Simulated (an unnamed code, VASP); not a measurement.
# NiTe (Imgreite): VASP beside the unnamed code, part 2 of 2

One calculation is typed for both programs; each brings its own data sets and cutoff. How far apart do they land? The cell is taken from a series of VASP runs on this material, whose earlier steps may have relaxed, scaled or displaced it; both programs get it as it stands.

VASP 6.6.1 and the unnamed code.

So far: Set-up; VASP: relaxation of cell and atoms, PBEsol with D3(BJ).

## 3. The unnamed code: relaxation of cell and atoms, PBEsol with D3(BJ)

Level of this step: the unnamed code beside VASP: Kohn-Sham DFT, plane waves, PBEsol with D3(BJ) (unnamed code).

The unnamed code runs on its default PAW (the set named soft_2) files.

The same cell, functional, mesh and smearing now go to the unnamed code, which takes its cutoff from its data sets.

File input.yaml:

```yaml
crystal:
  lattice:
    - [3.9236512828, 0.0, 0.0]
    - [-1.9618256415, 3.3979816865, 0.0]
    - [0.0, 0.0, 5.1343967987]
  atoms:
    - { symbol: Te, position: [0.6666666667, 0.3333333333, 0.75] }
    - { symbol: Te, position: [0.3333333333, 0.6666666667, 0.25] }
    - { symbol: Ni, position: [0.0, 0.0, 0.5] }
    - { symbol: Ni, position: [0.0, 0.0, 0.0] }
hamiltonian:
  xc: pbesol
  pseudopotentials: { kind: paw }
  dispersion: d3bj
magnetization:
  spin_polarized: true
kpoints:
  mp_grid: { grid: [12, 12, 6] }
scf:
  occupations: { method: gaussian, width: 0.05 }
relax:
  f_tol: 0.01
  max_steps: 60
  cell: { stress_tol: 0.05 }
output:
  forces: true
  stress: true
  write_density: true
  write_potential: true
  elf: true
  volumetric_format: npy
```

Run with:

```console
dft run input.yaml --threads 4 --pin off --max-ram 9216MiB --backend cpu --events-out ev --progress --plain --runs-dir out
```

Numbers of over 12 decimals in the logs are rounded to 6 here.

Log:

```text
Engine: dft, aarch64-unknown-linux-gnu
Pseudopotentials: kind: paw
Pseudopotential: Te, paw, valence charge 16, recommended cutoff 420 eV (normal), Te.paw
Pseudopotential: Ni, paw, valence charge 18, recommended cutoff 420 eV (normal), Ni.paw
Functional definition: PBEsol
  exchange = pbesol_x
  correlation = pbesol_c
Crystal: 4 atoms, lattice volume = 68.454 Å³
Basis set: ecut = 420 eV, 1385 PW (Γ), exchange–correlation on 54×54×72 points (8 copies of the dense FFT grid, shifted against one another)
Bands: 41, of which v1, the nominal top of the filled ones, is band 34 counted from 1 (33 counted from 0)
Symmetry: 24 space group operations
Space group: P63/mmc (ITA 194), of the structure as read, at distance tolerance 4.1e-5 Å
k-points: 76 of 864
Non-local potential: Te, projectors of the file, l = 0: 2, l = 1: 2, l = 2: 2, l = 3: 2
Non-local potential: Ni, projectors of the file, l = 0: 3, l = 1: 2, l = 2: 3, l = 3: 1
PAW form: soft (Blöchl's): semilocal exchange-correlation on the pseudo side does not see the compensation charge
PAW frozen core: Te, regenerated for the run's functional, and the local potential with it (the file was generated under x = pbe(κ = 0.804, μ = 0.219515), c = pbe(β = 0.066725))
PAW frozen core: Ni, regenerated for the run's functional, and the local potential with it (the file was generated under x = pbe(κ = 0.804, μ = 0.219515), c = pbe(β = 0.066725))
PAW one-centre angular grid: Te, 590 points (default); XC on 64 Gauss nodes
PAW one-centre angular grid: Ni, 590 points (default); XC on 64 Gauss nodes
Initial density: superposition of atomic densities (chi_scale 0.1, normalization cell, long waves kept (reshape's long-wave potential 0.00 eV rms))
Initial wavefunctions: pseudopotential atomic-orbital guess
Functional: x = pbesol(κ = 0.804, μ = 0.123457), c = pbesol(β = 0.046)
SCF iter   1: F=—  HF=-25421.598607 eV  |F-HF|=—  |Δ(HF+E_count)|=         —  Δρ=1.16e-1 (↑1.16e-1 ↓1.16e-1)  dr2=3.45e1  dr2_m=0.00e0  M=0.000 μB ∫|m|=0.000 μB  β_m=0.30  ethr=3.10e-3  ⟨swp⟩=6.0  Hψ=11255  notcnv=0  defer=3
preconditioner: auto → Kerker (q_TF=auto, 2.725 Å⁻¹)  [metal: Δε(μ)=0.007 eV  Ē_g=9.729 eV  σ=0.050 eV  W_gap=0.07  n_scr=22 (ndim 8)  ℏωp=25.4 eV  f_vac=0.000  D(μ)=2.79/eV (n_scr^D=22)]
spin=Collinear: Kerker preconditioning applied to the charge; magnetization (m = ρ↑ − ρ↓) channel mixes plain (no charge-response kernel on spin).
SCF iter   2: F=—  HF=-25417.237700 eV  |F-HF|=—  |Δ(HF+E_count)|=    4.36e0  Δρ=2.57e-2 (↑2.57e-2 ↓2.57e-2)  dr2=2.38e0  dr2_m=0.00e0  M=0.000 μB ∫|m|=0.000 μB  β_m=0.30  ethr=3.10e-3  ⟨swp⟩=3.7  Hψ=7166  notcnv=0  defer=182
SCF iter   3: F=—  HF=-25416.580310 eV  |F-HF|=—  |Δ(HF+E_count)|=   6.57e-1  Δρ=1.91e-2 (↑1.91e-2 ↓1.91e-2)  dr2=2.30e0  dr2_m=0.00e0  M=0.000 μB ∫|m|=0.000 μB  β_m=0.48  ethr=3.10e-3  ⟨swp⟩=2.1  Hψ=4625  notcnv=0  defer=169
SCF iter   4: F=—  HF=-25413.111991 eV  |F-HF|=—  |Δ(HF+E_count)|=    3.47e0  Δρ=1.35e-1 (↑6.36e-2 ↓1.35e-1)  dr2=3.14e0  dr2_m=6.05e0  M=3.757 μB ∫|m|=3.757 μB  ethr=3.10e-3  ⟨swp⟩=2.8  Hψ=4652  notcnv=0  defer=167
Mixer restart at iter 4: flushing history
SCF iter   5: F=—  HF=-25415.367514 eV  |F-HF|=—  |Δ(HF+E_count)|=         —  Δρ=7.48e-2 (↑7.48e-2 ↓3.21e-2)  dr2=1.00e0  dr2_m=1.71e0  M=1.181 μB ∫|m|=1.222 μB  β_m=0.48  ethr=3.10e-3  ⟨swp⟩=3.8  Hψ=11144  notcnv=0  defer=82
SCF iter   6: F=—  HF=-25415.718436 eV  |F-HF|=—  |Δ(HF+E_count)|=   3.51e-1  Δρ=6.38e-2 (↑3.02e-2 ↓6.38e-2)  dr2=6.66e-1  dr2_m=1.35e0  M=0.644 μB ∫|m|=0.701 μB  β_m=0.74  ethr=1.47e-3  ⟨swp⟩=2.1  Hψ=9340  notcnv=0  defer=273
SCF iter   7: F=—  HF=-25416.246539 eV  |F-HF|=—  |Δ(HF+E_count)|=   5.28e-1  Δρ=6.26e-2 (↑6.26e-2 ↓2.83e-2)  dr2=3.51e0  dr2_m=2.09e-1  M=0.526 μB ∫|m|=0.566 μB  β_m=0.66  ethr=9.79e-4  ⟨swp⟩=3.0  Hψ=13237  notcnv=0  defer=343
SCF iter   8: F=—  HF=-25415.874600 eV  |F-HF|=—  |Δ(HF+E_count)|=   3.72e-1  Δρ=1.07e-2 (↑1.07e-2 ↓1.07e-2)  dr2=2.00e-1  dr2_m=3.23e-3  M=-0.107 μB ∫|m|=0.107 μB  β_m=0.74  ethr=9.79e-4  ⟨swp⟩=2.7  Hψ=13451  notcnv=0  defer=323
SCF iter   9: F=—  HF=-25415.861371 eV  |F-HF|=—  |Δ(HF+E_count)|=   1.32e-2  Δρ=4.12e-3 (↑1.73e-3 ↓4.12e-3)  dr2=1.81e-2  dr2_m=1.04e-3  M=0.032 μB ∫|m|=0.046 μB  β_m=0.76  ethr=2.94e-4  ⟨swp⟩=2.0  Hψ=7690  notcnv=0  defer=320
SCF iter  10: F=—  HF=-25415.859750 eV  |F-HF|=—  |Δ(HF+E_count)|=   1.62e-3  Δρ=9.48e-4 (↑9.48e-4 ↓9.10e-4)  dr2=2.24e-4  dr2_m=5.06e-4  M=0.046 μB ∫|m|=0.046 μB  β_m=0.88  ethr=2.66e-5  ⟨swp⟩=2.0  Hψ=7432  notcnv=0  defer=320
SCF iter  11: F=—  HF=-25415.859976 eV  |F-HF|=—  |Δ(HF+E_count)|=   2.25e-4  Δρ=3.81e-4 (↑3.81e-4 ↓1.52e-4)  dr2=1.29e-4  dr2_m=1.24e-5  M=0.012 μB ∫|m|=0.012 μB  β_m=0.90  ethr=3.30e-7  ⟨swp⟩=2.0  Hψ=8251  notcnv=0  defer=320
Mixer restart at iter 11: flushing history
SCF iter  12: F=—  HF=-25415.859973 eV  |F-HF|=—  |Δ(HF+E_count)|=         —  Δρ=3.21e-5 (↑3.21e-5 ↓3.21e-5)  dr2=3.47e-6  dr2_m=0.00e0  M=0.000 μB ∫|m|=0.000 μB  β_m=0.90  ethr=1.89e-7  ⟨swp⟩=4.7  Hψ=6789  notcnv=0  defer=131
[...]
Initial density: read from a saved state, or passed on in memory by an earlier SCF of this step, an earlier step, the calling program or the single point that the run made first
Stability of the state it starts from, as read at its close in the collinear treatment: not read negative (Ritz values of 1 − χ₀K, real part plus size of imaginary part, from 0.86 to 2.2, by its mixing steps under the symmetry group of the SCF that read it); nothing settles its magnetic order
iter 1 solved again at ethr=7.24e-8 eV; its pass at ethr=3.10e-3 eV (dr2=4.92e-5 eV) is discarded
SCF iter   1: F=—  HF=-25415.859969 eV  |F-HF|=—  |Δ(HF+E_count)|=         —  Δρ=9.33e-7 (↑9.33e-7 ↓9.33e-7)  dr2=1.31e-9  dr2_m=0.00e0  M=0.000 μB ∫|m|=0.000 μB  β_m=0.30  ethr=7.24e-8  ⟨swp⟩=3.2  Hψ=21205  notcnv=0
eigensolver tolerance schedule: the retry pair's looser diagonalisation over-reported the residual by 37699.94 of it (diagonalisation noise at 7.38 of the residual, at the tolerance the schedule requests for it); recorded, not acted on — ethr = c·dr2/N_el stays at c = 1.0e-1
preconditioner: auto → Kerker (q_TF=auto, 2.725 Å⁻¹)  [metal: Δε(μ)=0.006 eV  Ē_g=8.393 eV  σ=0.050 eV  W_gap=0.07  n_scr=22 (ndim 8)  ℏωp=25.4 eV  f_vac=0.006  D(μ)=4.79/eV (n_scr^D=52)]
spin=Collinear: Kerker preconditioning applied to the charge; magnetization (m = ρ↑ − ρ↓) channel mixes plain (no charge-response kernel on spin).
SCF iter   2: F=-25415.859969 eV  HF=-25415.859969 eV  |F-HF|=2.62e-10  |Δ(HF+E_count)|=   2.43e-8  Δρ=3.74e-7 (↑3.74e-7 ↓3.74e-7)  dr2=3.82e-10  dr2_m=0.00e0  M=0.000 μB ∫|m|=0.000 μB  ethr=1.92e-12  ⟨swp⟩=7.8  Hψ=19275  notcnv=0
SCF 2 converged in 2 iterations: F = -25415.859969 eV  dr2 = 3.82e-10
  greatest PAW one-centre occupation: 1.001 electrons in one spin orbital (limit 2), on the Ni atom at site 3 (counted from 0), in its partial waves of l = 1
relax step   1: F+E_penalty+E_count = -25415.85996887 eV  Δ(F+E_penalty+E_count) = +0.000e0 eV  max|allowed force component| = 1.142e-17 eV/Å  Δτ_max = 0.0000 Å  P = -0.072 GPa  Ω = 68.454 Å³  (2 SCF iters, dr2 threshold 1.00e-7 eV, accepted)
[...]
relax step   2: F+E_penalty+E_count = -25415.85999381 eV  Δ(F+E_penalty+E_count) = -2.494e-5 eV  max|allowed force component| = 4.626e-18 eV/Å  Δτ_max = 0.0000 Å  P = +0.013 GPa  Ω = 68.408 Å³  energy of the carried Pulay correction = +1.476e-5 eV  (6 SCF iters, dr2 threshold 2.35e-8 eV, accepted)
[...]
relax step   3: F+E_penalty+E_count = -25415.85998266 eV  Δ(F+E_penalty+E_count) = +1.115e-5 eV  max|allowed force component| = 9.830e-18 eV/Å  Δτ_max = 0.0000 Å  P = +0.013 GPa  Ω = 68.408 Å³  stress off target by 2.15e-2 GPa  SCF on the basis re-selected at this cell (its energy is not comparable with the rows above)  (6 SCF iters)
basis re-selected at this cell: Δ(F+E_penalty+E_count) = +1.115e-5 eV, ΔP = -0.000 GPa vs the last step (what re-selecting the basis moved, of the pressure what is left beyond the Pulay correction that the steps carried, after the strain that the cell walked since its last selection, with what the two solves' SCF thresholds leave and, on support functions, any second-order correction that the steps lacked; it is no m [...]
SCF converged after 6 iterations
Magnetization: 0.0000 μB (34.0000 up, 34.0000 down)
Absolute magnetization: 0.0000 μB (∫|ρ↑−ρ↓|)
Spin contamination: 0.0000 ħ² per cell (⟨S²⟩ above its minimum at these occupations)
Per-site moments (μB) at R_I (Å): [(0.0, 1.073805), (0.0, 1.073805), (0.0, 1.058601), (0.0, 1.058601)]
Free energy (F): -25415.859983 eV
Harris-Foulkes:  -25415.859983 eV  (|F-HF|=7.28e-12)
Internal energy: -25415.853992 eV  (E = F + TS)
E sigma→0 (E₀):  -25415.856987 eV
Entropy (-TS):   -0.005991 eV (-1.498 meV/atom)
Fermi energy:    16.092588 eV
--- Per-component energies (eV) ---
  E_band       = -967.503794
  E_kinetic    = 939.819399
  E_local      = -10034.328318  (includes V_loc(G=0)·N_el)
  E_nonlocal   = 670.735239
  E_hartree    = 4859.069799
  E_xc         = -419.080423
  E_vxc        = -431.596510  (∫ρ·V_xc dr)
  E_paw        = -12372.066610  (= ΣΔE_a)
  E_vpaw       = -1830.273770  (= ΣTr[D̂ρ^β])
  E_aug_tail   = 0.000584  (compensation charges beyond the density's cutoff)
  E_ewald      = -9059.114833
  E_disp       = -2.033036  (pairwise vdW)
  E_core_change = 1.144208  (= ΣΔE_core)
  E_smearing   = -0.005991  (= −TS)
  E_closure    = 0.000000  (closes the sum)
  Σ components = -25415.859983   (vs F -25415.859983, Δ=0.00e0)
--- Forces (eV/Å), atoms counted from 1 ---
  atom   1  Te     0.00000000     0.00000000     0.00000000
  atom   2  Te    -0.00000000    -0.00000000    -0.00000000
  atom   3  Ni     0.00000000     0.00000000     0.00000000
  atom   4  Ni    -0.00000000     0.00000000     0.00000000
  max |Σ_I F_I| component: 2.31e-18 eV/Å
--- Stress (GPa, compression-positive) ---
        0.021531      -0.000000      -0.000000
       -0.000000       0.021531      -0.000000
       -0.000000      -0.000000      -0.003808
  P = ⅓ Tr σ = 0.0131 GPa (0.131 kbar)
--- Band table (eV; the first three rows and the last of 152) ---
  k-point 0 ↑: bands = [... 30 lower, 14.9392, 14.9392, 15.9241, 17.4697, 17.4697, 17.6666, 17.9849, 19.9674, ... 3 higher]
  k-point 1 ↑: bands = [... 30 lower, 15.5283, 15.5283, 15.6509, 16.8761, 17.4267, 17.4267, 18.3487, 20.3292, ... 3 higher]
  k-point 2 ↑: bands = [... 30 lower, 15.1137, 15.4798, 16.2751, 16.2751, 17.2623, 17.2623, 19.2162, 20.6738, ... 3 higher]
  k-point 75 ↓: bands = [... 30 lower, 14.4878, 14.4878, 14.6272, 14.6272, 18.5074, 18.5074, 21.9736, 21.9736, ... 3 higher]
--- Relaxed structure (2 steps of the walk, 2 accepted, 1 SCFs on fresh bases) ---
  F+E_penalty+E_count = -25415.85998266 eV   max|allowed force component| = 9.830e-18 eV/Å   (the final SCF, on the basis selected at the relaxed cell)
  cell:  # Å, volume = 68.4079 Å³
    - [3.923003, 5.772550059113372e-11, 0]
    - [-1.961501, 3.397420, 0]
    - [0, 0, 5.132611]
  atoms:
    - { symbol: Te, position: [0.666667, 0.333333, 0.750000] }
    - { symbol: Te, position: [0.333333, 0.666667, 0.25] }
    - { symbol: Ni, position: [0, 0, 0.5] }
    - { symbol: Ni, position: [0, 0, 0] }
```

Wall time 15 s (4 threads of Arm Neoverse V1, shared host); peak memory 0.66 GiB.

## 4. Differences

Known differences besides the potentials themselves: both relaxations stop at a tolerance, which leaves soft axes loose, and VASP keeps its plane-wave basis; the data sets hold 68 valence electrons in the unnamed code (default PAW (the set named soft_2) files) and 32 in VASP; the cutoff is 420 eV in the unnamed code and 450 eV in VASP; the unnamed code makes its cores anew for this functional, VASP keeps those of its PBE data sets; the unnamed code adds a Pulay correction to the stress that steers its cell, VASP none. Total energies have different zeros and are not compared.

Both answers:

```
                                         quantity  unnamed  VASP  difference
                                      volume (Å³)   68.41  68.46     -0.07 %
edge a after relaxation, in the typed setting (Å)   3.923  3.924     -0.02 %
edge c after relaxation, in the typed setting (Å)   5.133  5.135     -0.04 %
```

The walks stopped with 0.01 GPa left in the unnamed code and -0.04 GPa in VASP; each walk ends within a tolerance, so the volume difference is uncertain by about these residues over the bulk modulus, most in soft cells.

## 5. Results

```
difference in volume (relaxation of cell and atoms, PBEsol with D3(BJ)) : -0.072 %
```

In words: The difference in volume is -0.072 % (relaxation of cell and atoms, PBEsol with D3(BJ)), within the 1.2 % picked in this series as the mark of a large difference, as far as the stopping tolerances let one tell. Such differences can come from data sets, numerical settings and the points named under the comparisons, not from the functional's error against experiment.

[Lines on the potential files, build, host, timing and source positions are cut from VASP's logs without a mark.]

[Logs are printed without paths, hosts, clocks, repeated set-up lines and the standing remarks that a program may print on its own settings, such as how far it seeks lower states.]

[Hosts, paths, dates, database ids (printed as entryN), source tags and the programs' standing remarks are cut or masked in the printed files.]
